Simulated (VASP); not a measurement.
# Nb2AlC (P6_3/mmc) in VASP: a series of runs

The runs below take Nb2AlC through relaxation of shape and atoms at fixed volume, single point, with PBEsol.

Everything below comes from runs of VASP 6.6.1. Logs are shortened: lines on timing, memory, paths and dates and some standing lists are left out, and cuts for length are marked.

**1. The cell of the first run**

It takes space group P6_3/mmc (No. 194, hexagonal). The conventional cell has a = 3.027 Å, b = 3.027 Å, c = 13.571 Å, α = 90.00°, β = 90.00°, γ = 120.00°. Within 3.9 Å of Al (site symmetry -6m2) lie 6 Nb at 2.79 Å and 6 Al at 3.03 Å and 6 C at 3.82 Å. Within 2.8 Å of Nb (site symmetry 3m) lie 3 C at 2.13 Å and 3 Al at 2.79 Å. Within 2.8 Å of C (site symmetry -3m) lie 6 Nb at 2.13 Å.

**2. Relaxation of shape and atoms at fixed volume, PBEsol (13.46 Å³/atom)**

INCAR reads:

```
SYSTEM = Nb2AlC
ALGO     = Normal         ! electronic algorithm
EDIFF    = 1E-7           ! SCF threshold, eV
EDIFFG   = -0.01          ! ionic threshold
ENCUT    = 600            ! plane-wave cutoff, eV
GGA      = PS             ! functional
IBRION   = 2              ! ionic algorithm
ISIF     = 4              ! what is computed and relaxed
ISMEAR   = 0              ! smearing method
LASPH    = .TRUE.         ! aspherical terms in the spheres
LCHARG   = .FALSE.        ! write CHGCAR
LREAL    = .FALSE.        ! projectors in reciprocal space
LWAVE    = .FALSE.        ! write WAVECAR
NELM     = 60             ! most SCF steps
NSW      = 50             ! ionic steps
PREC     = Accurate       ! precision mode
SIGMA    = 0.1            ! smearing width, eV
```

KPOINTS reads:

```
k-points
0
G
  12 12 4
  0 0 0
```

POSCAR reads:

```
Nb2AlC
1.0
    3.0270354153      0.0000000000      0.0000000000
   -1.5135177076      2.6214895678      0.0000000000
    0.0000000000      0.0000000000     13.5710046225
Al Nb C
2 4 2
Direct
    0.3333333333      0.6666666667      0.7500000000
    0.6666666667      0.3333333333      0.2500000000
    0.3333333333      0.6666666667      0.0899667609
    0.6666666667      0.3333333333      0.5899667609
    0.6666666667      0.3333333333      0.9100332391
    0.3333333333      0.6666666667      0.4100332391
    0.0000000000      0.0000000000      0.0000000000
    0.0000000000      0.0000000000      0.5000000000
```

Potentials or basis: VASP PAW PBE potentials, release 64 (Al, Nb_sv, C).

Command:

```bash
$ cat potpaw_PBE.64/Al/POTCAR potpaw_PBE.64/Nb_sv/POTCAR potpaw_PBE.64/C/POTCAR > POTCAR
$ mpirun -np 1 vasp_std > vasp.out
```

OUTCAR:

```text
SYSTEM = Nb2AlC
   EDIFF = 1E-7
   EDIFFG = -0.01
   ENCUT = 600
   GGA = PS
   IBRION = 2
   ISIF = 4
   ISMEAR = 0
   LASPH = .TRUE.
   LREAL = .FALSE.
   NELM = 60
   NSW = 50
   PREC = Accurate

 ion  position               nearest neighbor table
   1  0.333  0.667  0.750-   4 2.79   5 2.79   4 2.79   5 2.79   4 2.79   5 2.79
   2  0.667  0.333  0.250-   3 2.79   6 2.79   3 2.79   6 2.79   3 2.79   6 2.79
   3  0.333  0.667  0.090-   7 2.13   7 2.13   7 2.13   2 2.79   2 2.79   2 2.79   5 3.00   5 3.00
                             5 3.00
   4  0.667  0.333  0.590-   8 2.13   8 2.13   8 2.13   1 2.79   1 2.79   1 2.79   6 3.00   6 3.00
                             6 3.00
   5  0.667  0.333  0.910-   7 2.13   7 2.13   7 2.13   1 2.79   1 2.79   1 2.79   3 3.00   3 3.00
                             3 3.00
   6  0.333  0.667  0.410-   8 2.13   8 2.13   8 2.13   2 2.79   2 2.79   2 2.79   4 3.00   4 3.00
                             4 3.00
   7  0.000  0.000  0.000-   3 2.13   5 2.13   3 2.13   5 2.13   5 2.13   3 2.13
   8  0.000  0.000  0.500-   4 2.13   6 2.13   6 2.13   4 2.13   4 2.13   6 2.13

  LATTYP: Found a hexagonal cell.
 ALAT       =     3.0270354153
 C/A-ratio  =     4.4832658891

  Lattice vectors:

 A1 = (   3.0270354153,   0.0000000000,   0.0000000000)
 A2 = (  -1.5135177076,   2.6214895678,   0.0000000000)
 A3 = (   0.0000000000,   0.0000000000,  13.5710046225)

Analysis of symmetry for initial positions (statically):
=====================================================================
 Subroutine PRICEL returns:
 Original cell was already a primitive cell.

 Routine SETGRP: Setting up the symmetry group for a
 hexagonal supercell.

 Subroutine GETGRP returns: Found 24 space group operations
 (whereof 12 operations were pure point group operations)
 out of a pool of 24 trial point group operations.

The static configuration has the point symmetry D_3d.
 The point group associated with its full space group is D_6h.

Analysis of symmetry for dynamics (positions and initial velocities):
=====================================================================
 Subroutine PRICEL returns:
 Original cell was already a primitive cell.

 Routine SETGRP: Setting up the symmetry group for a
 hexagonal supercell.

 Subroutine GETGRP returns: Found 24 space group operations
 (whereof 12 operations were pure point group operations)
 out of a pool of 24 trial point group operations.

The dynamic configuration has the point symmetry D_3d.
 The point group associated with its full space group is D_6h.

 Subroutine INISYM returns: Found 24 space group operations
 (whereof 12 operations are pure point group operations),
 and found     1 'primitive' translations

----------------------------------------------------------------------------------------

                                     Primitive cell

  volume of cell :     107.6906

  direct lattice vectors                    reciprocal lattice vectors
     3.027035415  0.000000000  0.000000000     0.330356227  0.190731257  0.000000000
    -1.513517708  2.621489568  0.000000000     0.000000000  0.381462514  0.000000000
     0.000000000  0.000000000 13.571004623     0.000000000  0.000000000  0.073686512

  length of vectors
     3.027035415  3.027035415 13.571004623     0.381462514  0.381462514  0.073686512

  position of ions in fractional coordinates (direct lattice)
     0.333333333  0.666666667  0.750000000
     0.666666667  0.333333333  0.250000000
     0.333333333  0.666666667  0.089966761
     0.666666667  0.333333333  0.589966761
     0.666666667  0.333333333  0.910033239
     0.333333333  0.666666667  0.410033239
     0.000000000  0.000000000  0.000000000
     0.000000000  0.000000000  0.500000000

  ion indices of the primitive-cell ions
   primitive index   ion index
                 1           1
                 2           2
                 3           3
                 4           4
                 5           5
                 6           6
                 7           7
                 8           8

----------------------------------------------------------------------------------------

 KPOINTS: k-points

Automatic generation of k-mesh.
 Grid dimensions read from file:
 generate k-points for:   12   12    4

 Generating k-lattice:

  Cartesian coordinates                     Fractional coordinates (reciprocal lattice)
     0.027529686  0.015894271  0.000000000     0.083333333  0.000000000  0.000000000
     0.000000000  0.031788543  0.000000000     0.000000000  0.083333333  0.000000000
     0.000000000  0.000000000  0.018421628     0.000000000  0.000000000  0.250000000

  Length of vectors
     0.031788543  0.031788543  0.018421628

  Shift w.r.t. Gamma in fractional coordinates (k-lattice)
     0.000000000  0.000000000  0.000000000

 Subroutine IBZKPT returns following result:
 ===========================================

 Found     57 irreducible k-points:

 Following reciprocal coordinates:
            Coordinates               Weight
  0.000000  0.000000  0.000000      1.000000
  0.083333  0.000000  0.000000      6.000000
  0.166667  0.000000  0.000000      6.000000
  0.250000 -0.000000  0.000000      6.000000
  0.333333  0.000000  0.000000      6.000000
  0.416667  0.000000  0.000000      6.000000
[... 16 lines left out ...]
  0.250000 -0.000000  0.250000     12.000000
  0.333333  0.000000  0.250000     12.000000
 [... further k-points ...]
   k-points           NKPTS =     57   k-points in BZ     NKDIM =     57   number of bands    NBANDS=     39
   number of dos      NEDOS =    301   number of ions     NIONS =      8
   total plane-waves  NPLWV =  62208
   dimension x,y,z NGX =    24 NGY =   24 NGZ =  108
   dimension x,y,z NGXF=    48 NGYF=   48 NGZF=  216
   ions per type =               2   4   2
   NGX,Y,Z   is equivalent  to a cutoff of  13.18, 13.18, 13.23 a.u.
   NGXF,Y,Z  is equivalent  to a cutoff of  26.36, 26.36, 26.46 a.u.
 SYSTEM =  Nb2AlC
   PREC   = accura    normal or accurate (medium, high low for compatibility)
   ISTART =      0    job   : 0-new  1-cont  2-samecut
   ICHARG =      2    charge: 1-file 2-atom 10-const
   ISPIN  =      1    spin polarized calculation?
   LNONCOLLINEAR =      F non collinear calculations
   LSORBIT =      F    spin-orbit coupling
   LASPH  =      T    aspherical Exc in radial PAW
   ENCUT  =  600.0 eV  44.10 Ry    6.64 a.u.   6.05  6.05 27.10*2*pi/ulx,y,z
   NELM   =     60;   NELMIN=  2; NELMDL= -5     # of ELM steps
   EDIFF  = 0.1E-06   stopping-criterion for ELM
   LREAL  =      F    real-space projection
   EDIFFG = -.1E-01   stopping-criterion for IOM
   NSW    =     50    number of steps for IOM
   IBRION =      2    ionic relax: 0-MD 1-quasi-New 2-CG
   NFREE  =      1    steps in history (QN), initial steepest desc. (CG)
   ISIF   =      4    stress and relaxation
   ISYM   =      2    0-nonsym 1-usesym 2-fastsym
   POTIM  = 0.5000    time-step for ionic-motion
   TEBEG  =    0.0;   TEEND  =   0.0 temperature during run
   PSTRESS=    0.0 pullay stress
   NELECT =      66.0000    total number of electrons
   NUPDOWN=      -1.0000    fix difference up-down
   EMIN   =  10.00;   EMAX   =-10.00  energy-range for DOS
   EFERMI =   0.00;   METHOD = LEGACY
   ISMEAR =     0;   SIGMA  =   0.10  broadening in eV -4-tet -1-fermi 0-gaus
   EFERMI_NEDOS =   21; number of points for ismear=-14 and -15
   IALGO  =     38    algorithm
   IMIX   =      4    mixing-type and parameters
     AMIX     =   0.40;   BMIX     =  1.00
     AMIX_MAG =   1.60;   BMIX_MAG =  1.00
  volume/ion in A,a.u.               =      13.46        90.84
  Fermi-wavevector in a.u.,A,eV,Ry     =   1.390583  2.627821 26.309874  1.933721
  Thomas-Fermi vector in A             =   2.514504
   LORBIT       =      0    0 simple, 1 ext, 2 COOP (PROOUT), +10 PAW based schemes
   GGA     = PS    functional components
   LHFCALC =     F    Hartree Fock is set to
   AEXX    =    0.0000 exact exchange contribution
   IVDW    =     0    specifies the selected vdW correction
   LEPSILON=     F    determine dielectric tensor
   LRPA    =     F    only Hartree local field effects (RPA)
 conjugate gradient relaxation of ions
 non-spin polarized calculation
 Gauss-broadening in eV      SIGMA  =   0.10
  energy-cutoff  :      600.00
  volume of cell :      107.69
 maximum number of plane-waves:      3639
   NGX = 13   NGY = 13   NGZ = 55

--------------------------------------- Ionic step        1  -------------------------------------------

 number of electron      65.9999997 magnetization

 Free energy of the ion-electron system (eV)
  ---------------------------------------------------
  ext. energy  EPLUGINS =         0.00000000
  ---------------------------------------------------
  free energy    TOTEN  =       -75.72574176 eV

  energy without entropy =      -75.71410715  energy(sigma->0) =      -75.71992446

------------------------ aborting loop because EDIFF is reached ----------------------------------------

  FORCE on cell =-STRESS in cart. coord.  units (eV):
  Direction    XX          YY          ZZ          XY          YZ          ZX
  --------------------------------------------------------------------------------------
  -------------------------------------------------------------------------------------
  Total        9.1823787      9.1823787      9.5464709      0.0000000     -0.0000000      0.0000000
  in kB      136.6117795    136.6117795    142.0285985      0.0000000     -0.0000000      0.0000000
  external PRESSURE =     138.4173859 kB  Pullay stress =       0.0000000 kB
[... 69 lines left out ...]
  energy  without entropy=      -75.7216490391  energy(sigma->0) =      -75.72694294

--------------------------------------- Ionic step        3  -------------------------------------------

 number of electron      65.9999997 magnetization

 Free energy of the ion-electron system (eV)
  ---------------------------------------------------
  ext. energy  EPLUGINS =         0.00000000
  ---------------------------------------------------
  free energy    TOTEN  =       -75.73464335 eV

  energy without entropy =      -75.72383531  energy(sigma->0) =      -75.72923933

 E-fermi :  11.2606     XC(G=0): -12.4093

 val. band max:       11.1842011489   @ k =   0.1667   0.0833   0.5000
 cond. band min:      11.2661371241   @ k =   0.4167   0.1667   0.0000
 fundamental gap:      0.0819359752
 Fermi energy:        11.2606088452

 k-point     1 :       0.0000    0.0000    0.0000
  band No.  band energies     occupation
      1     -43.6085      2.00000
      2     -43.6082      2.00000
      3     -43.5105      2.00000
      4     -43.5102      2.00000
      5     -20.2176      2.00000
      6     -20.2061      2.00000
[... 997 lines left out ...]
     38      13.5666      0.00000
     39      13.7518      0.00000

 [... further k-points ...]

------------------------ aborting loop because EDIFF is reached ----------------------------------------

  FORCE on cell =-STRESS in cart. coord.  units (eV):
  Direction    XX          YY          ZZ          XY          YZ          ZX
  --------------------------------------------------------------------------------------
  -------------------------------------------------------------------------------------
  Total        8.7172033      8.7172033      8.6936941      0.0000000     -0.0000000      0.0000000
  in kB      129.6910842    129.6910842    129.3413242      0.0000000     -0.0000000      0.0000000
  external PRESSURE =     129.5744975 kB  Pullay stress =       0.0000000 kB
[... 23 lines left out ...]
  FREE ENERGIE OF THE ION-ELECTRON SYSTEM (eV)
  ---------------------------------------------------
  free  energy   TOTEN  =       -75.7346433484 eV

  energy  without entropy=      -75.7238353144  energy(sigma->0) =      -75.72923933

 reached required accuracy - stopping structural energy minimisation
```

Run time: 4.5 min. Hardware: 1 thread of Intel Xeon 6975P-C (Granite Rapids), shared host; peak memory 0.41 GiB.

Results:

| Item | Value |
| --- | --- |
| Free energy | -75.7346 eV |
| Energy gained by relaxing | 1.1 meV/atom |
| Ionic steps | 3 |
| Pressure after relaxing | 13.0 GPa |
| Band gap on the k mesh | zero (bands 33 and 34 overlap by 2.70 eV) |

The path:
```tsv
step	energy change (eV)	largest force (eV/Å)	pressure (GPa)	volume (Å³)
1	0.0000	0.3709	13.84	107.69
2	-0.0065	0.1911	12.52	107.69
3	-0.0089	0.0001	12.96	107.69
```

Final structure:
```
CELL_PARAMETERS angstrom
3.02558 0.00000 0.00000
-1.51279 2.62023 0.00000
0.00000 0.00000 13.58409
ATOMIC_POSITIONS crystal
Al 0.33333 0.66667 0.75000
Al 0.66667 0.33333 0.25000
Nb 0.33333 0.66667 0.09084
Nb 0.66667 0.33333 0.59084
Nb 0.66667 0.33333 0.90916
Nb 0.33333 0.66667 0.40916
C 0.00000 0.00000 0.00000
C 0.00000 0.00000 0.50000
```

Caveat: the PAW data sets were made with another functional, which shifts forces and pressure a little.

**3. Relaxation of shape and atoms at fixed volume, PBEsol (14.75 Å³/atom)**

This run uses another cell than the first one, of 14.75 Å³/atom.

INCAR reads:

```
SYSTEM = Nb2AlC
  PREC = Accurate
  ENCUT = 600
  EDIFF = 1E-6
  ISMEAR = 0
  SIGMA = 0.1
  LREAL = .FALSE.
  LASPH = .TRUE.
  NELM = 60
  ALGO = Normal
  ISIF = 4
  LWAVE = .FALSE.
  LCHARG = .FALSE.
  GGA = PS
  IBRION = 2
  NSW = 50
  EDIFFG = -0.01
```

KPOINTS reads:

```
regular mesh
0
G
  12 12 4
  0 0 0
```

POSCAR reads:

```
Nb2AlC
1.0
    3.1210135521      0.0000000000      0.0000000000
   -1.5605067761      2.7028770217      0.0000000000
    0.0000000000      0.0000000000     13.9883040934
Al Nb C
2 4 2
Direct
    0.3333333333      0.6666666667      0.7500000000
    0.6666666667      0.3333333333      0.2500000000
    0.3333333333      0.6666666667      0.0890011488
    0.6666666667      0.3333333333      0.5890011488
    0.6666666667      0.3333333333      0.9109988512
    0.3333333333      0.6666666667      0.4109988512
    0.0000000000      0.0000000000      0.0000000000
    0.0000000000      0.0000000000      0.5000000000
```

Potentials or basis: VASP PAW PBE potentials, release 64 (Al, Nb_sv, C).

Command:

```bash
$ cat potpaw_PBE.64/Al/POTCAR potpaw_PBE.64/Nb_sv/POTCAR potpaw_PBE.64/C/POTCAR > POTCAR
$ mpirun -np 1 vasp_std > vasp.out
```

Wall time 6.5 min (1 thread of Intel Xeon 6975P-C (Granite Rapids), shared host); peak memory 0.47 GiB.

Results (log left out):

| Quantity | Value |
| --- | --- |
| Free energy | -75.9372 eV |
| Energy gained by relaxing | 1.3 meV/atom |
| Ionic steps | 3 |
| Pressure after relaxing | -5.4 GPa |
| Band gap on the k mesh | zero (bands 33 and 34 overlap by 2.36 eV) |

Forces in eV/Å, atoms in the order of the input:
```
Al   0.000  0.000  0.000
Al   0.000  0.000  0.000
Nb   0.000  0.000 -0.003
Nb   0.000  0.000 -0.003
Nb   0.000  0.000  0.003
Nb   0.000  0.000  0.003
C    0.000  0.000  0.000
C    0.000  0.000  0.000
```

Stress tensor (GPa, compression positive):
```
-5.43  0.00  0.00
 0.00 -5.43  0.00
 0.00  0.00 -5.28
```

Step by step:
| step | energy change (eV) | largest force (eV/Å) | pressure (GPa) | volume (Å³) |
| --- | --- | --- | --- | --- |
| 1 | 0.0000 | 0.3515 | -6.29 | 118.00 |
| 2 | -0.0101 | 0.0573 | -5.23 | 118.00 |
| 3 | -0.0104 | 0.0027 | -5.38 | 118.00 |

Final structure:
```
Al Nb C
1.0
     3.12205    0.00000    0.00000
    -1.56102    2.70377    0.00000
     0.00000    0.00000   13.97905
Al Nb C
2 4 2
Direct
  0.33333 0.66667 0.75000
  0.66667 0.33333 0.25000
  0.33333 0.66667 0.08796
  0.66667 0.33333 0.58796
  0.66667 0.33333 0.91204
  0.33333 0.66667 0.41204
  0.00000 0.00000 0.00000
  0.00000 0.00000 0.50000
```

Levels at points of the mesh, in eV from the Fermi level:
| k point | band 30 | band 31 | band 32 | band 33 | band 34 | band 35 | band 36 | band 37 |
| --- | --- | --- | --- | --- | --- | --- | --- | --- |
| (0.00, 0.00, 0.00) | -0.87 | -0.36 | -0.36 | -0.33 | -0.33 | 1.03 | 1.03 | 1.13 |
| (0.50, 0.00, 0.00) | -2.53 | -1.38 | -1.30 | 1.05 | 1.52 | 1.79 | 1.84 | 1.96 |
| (0.00, 0.00, 0.50) | -1.05 | -0.34 | -0.34 | -0.34 | -0.34 | 1.08 | 1.08 | 1.08 |
| (0.50, 0.00, 0.50) | -2.79 | -1.34 | -1.34 | 1.48 | 1.48 | 1.70 | 1.70 | 1.99 |

Caveat: the PAW data sets were made with another functional, which shifts forces and pressure a little.

[end of part 1 of 2]
